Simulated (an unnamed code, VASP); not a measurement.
## Cross-check of MoSe2 between VASP and the unnamed code

Wanted: the spread between two codes on one cell, functional and k mesh. The structure shown is the start of the unnamed-code relaxation below; VASP solves that cell, so the two are compared at the walk's first step. Other levels of theory on this material are compared in a session of their own.

Main program and level: unnamed code; plane waves, with VASP 6.6.1 beside it; PBE and r2SCAN.

## Step 1: Set-up

The cell holds 3 atoms: 2 Se and 1 Mo. Its edges and angles: a = 3.288 Å, b = 3.288 Å, c = 19.225 Å, α = 90.0°, β = 90.0°, γ = 120.0°. It derives from MoSe2. Vacuum lies along c.

## Step 2: unnamed code: relaxation, PBE

The unnamed code runs on its default PAW (the set named soft_2) files.

The two programs are compared at the cell with which this relaxation starts, whose forces are those of its first step.

The input, input.yaml:

```yaml
crystal:
  lattice:
    - [3.288, 0.0, 0.0]
    - [-1.644, 2.847491528, 0.0]
    - [0.0, 0.0, 19.225]
  atoms:
    - { symbol: Se, position: [0.666666667, 0.333333333, 0.583875163] }
    - { symbol: Mo, position: [0.333333333, 0.666666667, 0.5] }
    - { symbol: Se, position: [0.666666667, 0.333333333, 0.416124837] }
kpoints:
  mp_grid: { grid: [12, 12, 1] }
scf:
  occupations: { method: fermi_dirac, width: 0.02 }
  n_extra_bands: 8
hamiltonian:
  xc: pbe
  pseudopotentials: { kind: paw }
output:
  forces: true
  write_potential: true
  volumetric_format: []
relax:
  f_tol: 0.01
  max_steps: 40
  cell: { fix: [c, alpha, beta] }
```

Command:

```sh
> dft run input.yaml --threads 4 --pin off --max-ram 8192MiB --backend cpu --events-out ev --progress --plain --runs-dir out
```

Numbers of over 12 decimals in the logs are rounded to 6 here.

The program printed:

```text
scf.n_extra_bands = 8 over 23 filled bands (N_el = 46.0): the run solves 31 bands
Engine: dft, aarch64-unknown-linux-gnu
Pseudopotentials: kind: paw
Pseudopotential: Se, paw, valence charge 16, recommended cutoff 420 eV (normal), Se.paw
Pseudopotential: Mo, paw, valence charge 14, recommended cutoff 420 eV (normal), Mo.paw
Functional definition: PBE
  parameter kappa = 0.804
  parameter beta = 0.066725
  exchange = pbe_x(kappa = kappa, mu = beta*pi^2/3)
  correlation = pbe_c(beta = beta)
Crystal: 3 atoms, lattice volume = 179.995 Å³
Basis set: ecut = 420 eV, 3557 PW (Γ), exchange–correlation on 48×48×270 points (8 copies of the dense FFT grid, shifted against one another)
Bands: 31, of which v1, the nominal top of the filled ones, is band 23 counted from 1 (22 counted from 0)
Symmetry: 12 space group operations
Space group: P-6m2 (ITA 187), of the structure as read, at distance tolerance 5.6e-5 Å
k-points: 19 of 144 (time reversal used)
Non-local potential: Se, projectors of the file, l = 0: 2, l = 1: 2, l = 2: 3, l = 3: 1
Non-local potential: Mo, projectors of the file, l = 0: 3, l = 1: 2, l = 2: 2, l = 3: 1
PAW form: soft (Blöchl's): semilocal exchange-correlation on the pseudo side does not see the compensation charge
PAW one-centre angular grid: Se, 590 points (default); XC on 64 Gauss nodes
PAW one-centre angular grid: Mo, 590 points (default); XC on 64 Gauss nodes
Initial density: superposition of atomic densities (neutral atoms: chi_scale 0, normalization atom), corrected by the library's trained network
Initial wavefunctions: pseudopotential atomic-orbital guess
Functional: x = pbe(κ = 0.804, μ = 0.219515), c = pbe(β = 0.066725)
SCF iter   1: F=—  HF=-15896.133764 eV  |F-HF|=—  |Δ(HF+E_count)|=         —  Δρ=2.89e-3  dr2=4.06e-3  ethr=1.77e-3  ⟨swp⟩=9.2  Hψ=2973  notcnv=0  defer=2
preconditioner: auto → none  [insulator: Δε(μ)=1.453 eV  Ē_g=10.081 eV  σ=0.020 eV  W_gap=1.00  n_scr=12 (ndim 8)  ℏωp=11.7 eV  f_vac=0.655  D(μ)=0.00/eV (n_scr^D=0)  ε∞_Penn≈2.4]
SCF iter   2: F=—  HF=-15896.139090 eV  |F-HF|=—  |Δ(HF+E_count)|=   5.33e-3  Δρ=1.70e-3  dr2=4.21e-3  ethr=8.83e-6  ⟨swp⟩=3.0  Hψ=1161  notcnv=0  defer=71
SCF iter   3: F=—  HF=-15896.141560 eV  |F-HF|=—  |Δ(HF+E_count)|=   2.47e-3  Δρ=1.63e-3  dr2=1.16e-2  ethr=8.83e-6  ⟨swp⟩=2.1  Hψ=818  notcnv=0  defer=71  recentre
SCF iter   4: F=—  HF=-15896.139672 eV  |F-HF|=—  |Δ(HF+E_count)|=   1.89e-3  Δρ=1.13e-3  dr2=5.33e-4  ethr=8.83e-6  ⟨swp⟩=2.0  Hψ=724  notcnv=0  defer=71
SCF iter   5: F=—  HF=-15896.140689 eV  |F-HF|=—  |Δ(HF+E_count)|=   1.02e-3  Δρ=3.92e-4  dr2=6.31e-5  ethr=1.16e-6  ⟨swp⟩=2.0  Hψ=695  notcnv=0  defer=71
SCF iter   6: F=—  HF=-15896.140814 eV  |F-HF|=—  |Δ(HF+E_count)|=   1.25e-4  Δρ=4.02e-5  dr2=1.63e-6  ethr=1.37e-7  ⟨swp⟩=2.3  Hψ=786  notcnv=0  defer=71
SCF iter   7: F=—  HF=-15896.140815 eV  |F-HF|=—  |Δ(HF+E_count)|=   9.20e-7  Δρ=1.39e-5  dr2=6.88e-7  ethr=3.54e-9  ⟨swp⟩=2.9  Hψ=993  notcnv=0  defer=71
SCF iter   8: F=-15896.140815 eV  HF=-15896.140815 eV  |F-HF|=1.53e-8  |Δ(HF+E_count)|=   1.58e-7  Δρ=3.82e-6  dr2=3.79e-8  ethr=2.17e-10  ⟨swp⟩=9.4  Hψ=3961  notcnv=0
SCF 1 converged in 8 iterations: F = -15896.140815 eV  dr2 = 3.79e-8
  greatest PAW one-centre occupation: 1.000 electrons in one spin orbital (limit 2), on the Se atom at site 2 (counted from 0), in its partial waves of l = 2
relax step   1: F+E_penalty+E_count = -15896.14081484 eV  Δ(F+E_penalty+E_count) = +0.000e0 eV  max|allowed force component| = 1.195e0 eV/Å  Δτ_max = 0.0000 Å  P = +2.455 GPa  Ω = 179.995 Å³  fix = [c, alpha, beta]  reactions: c +3.429 GPa  (8 SCF iters, dr2 threshold 1.00e-7 eV, accepted)
[...]
relax step   3: F+E_penalty+E_count = -15896.22524038 eV  Δ(F+E_penalty+E_count) = -6.272e-2 eV  max|allowed force component| = 8.267e-2 eV/Å  Δτ_max = 0.0695 Å  P = -0.284 GPa  Ω = 184.704 Å³  energy of the carried Pulay correction = -2.187e-4 eV  fix = [c, alpha, beta]  reactions: c -0.239 GPa  (7 SCF iters, dr2 threshold 3.00e-7 eV, accepted)
[...]
relax step   4: F+E_penalty+E_count = -15896.22656616 eV  Δ(F+E_penalty+E_count) = -1.326e-3 eV  max|allowed force component| = 8.988e-3 eV/Å  Δτ_max = 0.0019 Å  P = +0.019 GPa  Ω = 183.474 Å³  energy of the carried Pulay correction = -1.621e-4 eV  fix = [c, alpha, beta]  reactions: c +0.026 GPa  (5 SCF iters, dr2 threshold 3.00e-7 eV, accepted)
[...]
relax step   5: F+E_penalty+E_count = -15896.22671410 eV  Δ(F+E_penalty+E_count) = -1.479e-4 eV  max|allowed force component| = 8.764e-3 eV/Å  Δτ_max = 0.0000 Å  P = +0.018 GPa  Ω = 183.474 Å³  fix = [c, alpha, beta]  reactions: c +0.026 GPa  stress off target by 1.43e-2 GPa on what of the cell is left free  SCF on the basis re-selected at this cell (its energy is not comparable with the rows above)  (9 SCF iters)
basis re-selected at this cell: Δ(F+E_penalty+E_count) = -1.479e-4 eV, ΔP = -0.001 GPa vs the last step (what re-selecting the basis moved, of the pressure what is left beyond the Pulay correction that the steps carried, after the strain that the cell walked since its last selection, with what the two solves' SCF thresholds leave and, on support functions, any second-order correction that the steps lacked; it is no m [...]
SCF converged after 9 iterations
an eigenvalue changed by more than its tolerance at an iteration that met the thresholds in force, so the SCF went on 2 times, its first undamped step at iteration 8: the last check found none over its tolerance
Free energy (F): -15896.226714 eV
Harris-Foulkes:  -15896.226714 eV  (|F-HF|=9.09e-12)
Internal energy: -15896.226714 eV  (E = F + TS)
E sigma→0 (E₀):  -15896.226714 eV
Fermi energy:    1.137079 eV
--- Per-component energies (eV) ---
  E_band       = -1347.644863
  E_kinetic    = 678.080663
  E_local      = -40108.197042  (includes V_loc(G=0)·N_el)
  E_nonlocal   = -1047.948772
  E_hartree    = 19631.370552
  E_xc         = -392.185232
  E_vxc        = -425.747238  (∫ρ·V_xc dr)
  E_paw        = -7024.175113  (= ΣΔE_a)
  E_vpaw       = 293.427719  (= ΣTr[D̂ρ^β])
  E_aug_tail   = -0.001128  (compensation charges beyond the density's cutoff)
  E_ewald      = 12366.829358
  E_smearing   = -0.000000  (= −TS)
  E_closure    = -0.000000  (closes the sum)
  Σ components = -15896.226714   (vs F -15896.226714, Δ=0.00e0)
--- Forces (eV/Å), atoms counted from 1 ---
  atom   1  Se     0.00000000    -0.00000000     0.00876413
  atom   2  Mo     0.00000000     0.00000000     0.00000000
  atom   3  Se     0.00000000    -0.00000000    -0.00876413
  max |Σ_I F_I| component: 3.24e-17 eV/Å
--- Stress (GPa, compression-positive) ---
        0.014273       0.000000       0.000000
        0.000000       0.014273       0.000000
        0.000000       0.000000       0.025513
  P = ⅓ Tr σ = 0.0180 GPa (0.180 kbar)
--- Band table (eV; the first three rows and the last of 19) ---
  k-point 0: bands = [... 19 lower, -1.4049, -0.7416, -0.7416, 0.1619, 3.2405, 3.2405, 3.4755, 3.4755, ... 4 higher]
  k-point 1: bands = [... 19 lower, -1.6232, -0.8948, -0.5880, 0.1308, 2.9734, 3.0652, 3.3341, 3.3831, ... 4 higher]
  k-point 2: bands = [... 19 lower, -1.3628, -1.2593, -0.6024, -0.0319, 2.4718, 2.7132, 2.9992, 3.7040, ... 4 higher]
  k-point 18: bands = [... 19 lower, -2.9717, -2.4975, -1.6921, 0.4127, 1.8614, 2.9995, 3.4565, 4.7406, ... 4 higher]
--- Relaxed structure (4 steps of the walk, 4 accepted, 1 SCFs on fresh bases) ---
  F+E_penalty+E_count = -15896.22671410 eV   max|allowed force component| = 8.764e-3 eV/Å   (the final SCF, on the basis selected at the relaxed cell)
  cell:  # Å, volume = 183.4744 Å³
    - [3.319627, 0, 0]
    - [-1.659813, 2.874881, 0]
    - [0, 0, 19.225]
  atoms:
    - { symbol: Se, position: [0.666667, 0.333333, 0.586785] }
    - { symbol: Mo, position: [0.333333, 0.666667, 0.5] }
    - { symbol: Se, position: [0.666667, 0.333333, 0.413215] }
```

It took 10 s on 4 threads of Arm Neoverse V2, shared host; peak memory 0.51 GiB.

## Step 3: VASP: single point, PBE, start cell

The same cell, functional, mesh and smearing now go to VASP, with its own data sets.

Lines of VASP's logs that name or quote its potential files are left out.

The input, INCAR:

```
SYSTEM = MoSe2
PREC = Accurate
ENCUT = 400
EDIFF = 1E-06
NELM = 120
ISMEAR = -1
SIGMA = 0.02
LREAL = .FALSE.
ALGO = Normal
GGA = PE
NBANDS = 19
LASPH = .TRUE.
LORBIT = 11
LWAVE = .FALSE.
LCHARG = .FALSE.
ISIF = 2
GGA_COMPAT = .FALSE.
EFERMI = MIDGAP
KPAR = 2
```

The input, POSCAR:

```
MoSe2
1.0
    3.2880000000      0.0000000000      0.0000000000
   -1.6440000000      2.8474920000      0.0000000000
    0.0000000000      0.0000000000     19.2250000000
Se Mo
2 1
Direct
    0.6666666667      0.3333333333      0.5838751625
    0.6666666667      0.3333333333      0.4161248375
    0.3333333333      0.6666666667      0.5000000000
```

The input, KPOINTS:

```
Automatic mesh
0
Gamma
12 12 1
0 0 0
```

The projector-augmented-wave data sets are Se and Mo_sv (PBE family, release 64).

Command:

```sh
> mpirun -np 2 vasp_std
```

The program printed:

```text
[banner, memory and clock lines left out]
running    2 mpi-ranks, on    1 nodes
 distrk:  each k-point on    1 cores,    2 groups
 distr:  one band on    1 cores,    1 groups

 POSCAR found type information on POSCAR SeMo
 POSCAR found :  2 types and       3 ions
 LDA part: xc-table for (Slater+PW92), standard interpolation
 POSCAR, INCAR and KPOINTS ok, starting setup
 FFT: planning ... GRIDC
 FFT: planning ... GRID_SOFT
 FFT: planning ... GRID
 WAVECAR not read
 entering main loop
       N       E                     dE             d eps       ncg     rms          rms(c)
DAV:   1     0.120108574370E+03    0.12011E+03   -0.12284E+04  1018   0.882E+02
DAV:   2    -0.130411921694E+02   -0.13315E+03   -0.13081E+03   989   0.207E+02
DAV:   3    -0.207543727771E+02   -0.77132E+01   -0.76621E+01   936   0.449E+01
DAV:   4    -0.208467465640E+02   -0.92374E-01   -0.92247E-01   927   0.523E+00
DAV:   5    -0.208479650544E+02   -0.12185E-02   -0.12184E-02   902   0.584E-01    0.192E+01
DAV:   6    -0.202145014073E+02    0.63346E+00   -0.73134E+00   756   0.162E+01    0.553E+00
DAV:   7    -0.200794787023E+02    0.13502E+00   -0.43265E+00   770   0.113E+01    0.516E+00
DAV:   8    -0.198976108901E+02    0.18187E+00   -0.85852E-01   793   0.551E+00    0.965E-01
DAV:   9    -0.198962989690E+02    0.13119E-02   -0.39230E-02   865   0.115E+00    0.640E-01
DAV:  10    -0.198943548221E+02    0.19441E-02   -0.78164E-03   841   0.586E-01    0.110E-01
DAV:  11    -0.198939826821E+02    0.37214E-03   -0.44705E-04   966   0.124E-01    0.586E-02
DAV:  12    -0.198938521597E+02    0.13052E-03   -0.21097E-04   947   0.650E-02    0.225E-02
DAV:  13    -0.198939093804E+02   -0.57221E-04   -0.15791E-04   941   0.460E-02    0.184E-02
DAV:  14    -0.198941365463E+02   -0.22717E-03   -0.40841E-05   907   0.316E-02    0.174E-02
DAV:  15    -0.198941791124E+02   -0.42566E-04   -0.85792E-06   894   0.141E-02    0.553E-03
DAV:  16    -0.198942111178E+02   -0.32005E-04   -0.27870E-06   778   0.535E-03    0.263E-03
DAV:  17    -0.198942302771E+02   -0.19159E-04   -0.47004E-06   805   0.674E-03    0.288E-03
DAV:  18    -0.198942458920E+02   -0.15615E-04   -0.58573E-07   689   0.342E-03    0.146E-03
DAV:  19    -0.198942630859E+02   -0.17194E-04   -0.88464E-07   719   0.285E-03    0.119E-03
DAV:  20    -0.198942691379E+02   -0.60519E-05   -0.28779E-07   712   0.149E-03    0.515E-04
DAV:  21    -0.198942702755E+02   -0.11376E-05   -0.44036E-08   557   0.710E-04    0.136E-04
DAV:  22    -0.198942706785E+02   -0.40302E-06   -0.17722E-08   529   0.329E-04
   1 F= -.19894271E+02 E0= -.19894271E+02  d E =-.797542E-17
```

From OUTCAR (step 3):

```text
ion  position               nearest neighbor table
   1  0.667  0.333  0.584-   3 2.49   3 2.49   3 2.49
   2  0.667  0.333  0.416-   3 2.49   3 2.49   3 2.49
   3  0.333  0.667  0.500-   1 2.49   2 2.49   1 2.49   2 2.49   1 2.49   2 2.49

  LATTYP: Found a hexagonal cell.
 ALAT       =     3.2880000000
 C/A-ratio  =     5.8470194647

 Subroutine GETGRP returns: Found 12 space group operations
 (whereof 12 operations were pure point group operations)

The static configuration has the point symmetry D_3h.

 Found     19 irreducible k-points:

   k-points           NKPTS =     19   k-points in BZ     NKDIM =     19   number of bands    NBANDS=     19

   dimension x,y,z NGX =    24 NGY =   24 NGZ =  126
   dimension x,y,z NGXF=    48 NGYF=   48 NGZF=  252

   ENCUT  =  400.0 eV  29.40 Ry    5.42 a.u.   5.36  5.36 31.35*2*pi/ulx,y,z

   NELECT =      26.0000    total number of electrons

 k-points in reciprocal lattice and weights: Automatic mesh
   0.00000000  0.00000000  0.00000000       0.007
   0.08333333 -0.00000000  0.00000000       0.042
   0.16666667  0.00000000  0.00000000       0.042
   0.25000000 -0.00000000  0.00000000       0.042
   0.33333333 -0.00000000  0.00000000       0.042
   0.41666667 -0.00000000  0.00000000       0.042
   0.50000000 -0.00000000  0.00000000       0.021
   0.08333333  0.08333333  0.00000000       0.042
   0.16666667  0.08333333  0.00000000       0.083
[...]
0.33333333  0.25000000  0.00000000       0.083
   0.33333333  0.33333333  0.00000000       0.014

 average (electrostatic) potential at core
       1 -59.6239       2 -59.6239       3 -83.0273

 E-fermi :  -0.8537

 k-point     1 :       0.0000    0.0000    0.0000
  band No.  band energies     occupation
    ...
      9      -3.9417      2.00000
     10      -3.2669      2.00000
     11      -2.8596      2.00000
     12      -2.8596      2.00000
     13      -1.6774      2.00000
     14       1.4396      0.00000
     15       1.4396      0.00000
     16       1.7949      0.00000
     17       1.7950      0.00000
     18       3.2060      0.00000
    ...

 k-point     2 :       0.0833   -0.0000    0.0000
  band No.  band energies     occupation
    ...
      9      -3.8413      2.00000
     10      -3.6935      2.00000
     11      -3.0196      2.00000
     12      -2.5720      2.00000
     13      -1.7174      2.00000
     14       1.1711      0.00000
     15       1.3621      0.00000
     16       1.6016      0.00000
     17       1.6371      0.00000
     18       3.4178      0.00000
    ...

 k-point     3 :       0.1667    0.0000    0.0000
  band No.  band energies     occupation
    ...
      9      -4.3215      2.00000
     10      -3.5585      2.00000
     11      -3.3997      2.00000
     12      -2.4892      2.00000
     13      -1.9151      2.00000
     14       0.7338      0.00000
     15       0.9141      0.00000
     16       1.2634      0.00000
     17       1.9705      0.00000
     18       3.8200      0.00000
    ...

  Total        2.1993315      2.1993322      3.8746504      0.0000000     -0.0000000      0.0000000
  in kB       19.5767506     19.5767571     34.4891453      0.0000000     -0.0000000      0.0000000
  external PRESSURE =      24.5475510 kB  Pullay stress =       0.0000000 kB

  energy-cutoff  :      400.00
  volume of cell :      180.00
      direct lattice vectors                 reciprocal lattice vectors
     3.288000000  0.000000000  0.000000000     0.304136253  0.175593118  0.000000000
    -1.644000000  2.847492000  0.000000000     0.000000000  0.351186237  0.000000000
     0.000000000  0.000000000 19.225000000     0.000000000  0.000000000  0.052015605

 POSITION                                       TOTAL-FORCE (eV/Angst)
 -----------------------------------------------------------------------------------
      1.64400      0.94916     11.22500        -0.000000      0.000000      1.240006
      1.64400      0.94916      8.00000        -0.000000     -0.000000     -1.240006
     -0.00000      1.89833      9.61250         0.000000      0.000000      0.000000
 -----------------------------------------------------------------------------------
    total drift:                                0.000000      0.000007     -0.000000

  FREE ENERGIE OF THE ION-ELECTRON SYSTEM (eV)
  ---------------------------------------------------
  free  energy   TOTEN  =       -19.8942706785 eV

  energy  without entropy=      -19.8942706785  energy(sigma->0) =      -19.89427068

 total charge
# of ion       s       p       d       tot
------------------------------------------
    1        1.477   2.359   0.069   3.906
    2        1.477   2.359   0.069   3.906
    3        2.285   6.203   4.014  12.502
--------------------------------------------------
tot          5.239  10.921   4.152  20.313

[... 3 further parts left out ...]
```

## Step 4: Differences

Known differences besides the potentials themselves: the data sets hold 46 valence electrons in the unnamed code (on its default PAW (the set named soft_2) files) and 26 in VASP; the cutoff is 420 eV in the unnamed code and 400 eV in VASP. Total energies have different zeros and are not compared.

Forces (eV/Å; atoms numbered as in POSCAR):

```csv
atom,"unnamed code x, y, z","VASP x, y, z"
Se1,"0.000, 0.000, 1.195","0.000, 0.000, 1.240"
Se2,"0.000, 0.000, -1.195","0.000, 0.000, -1.240"
Mo3,"0.000, 0.000, 0.000","0.000, 0.000, 0.000"
```

The forces differ by 21 meV/Å r.m.s., which is 3.7 % of the r.m.s. force of 0.585 eV/Å (both taken over all components). Where the cell holds vacuum, a pressure given here is an average over it and none of the material.

(Continued in part 2 of 2.)

[Lines on the potential files, build, host, timing and source positions are cut from VASP's logs without a mark.]

[Logs are printed without paths, hosts, clocks, repeated set-up lines and the standing remarks that a program may print on its own settings, such as how far it seeks lower states.]

[Hosts, paths, dates, database ids (printed as entryN), source tags and the programs' standing remarks are cut or masked in the printed files.]

[VASP runs that did not converge can be left out without a line of their own.]
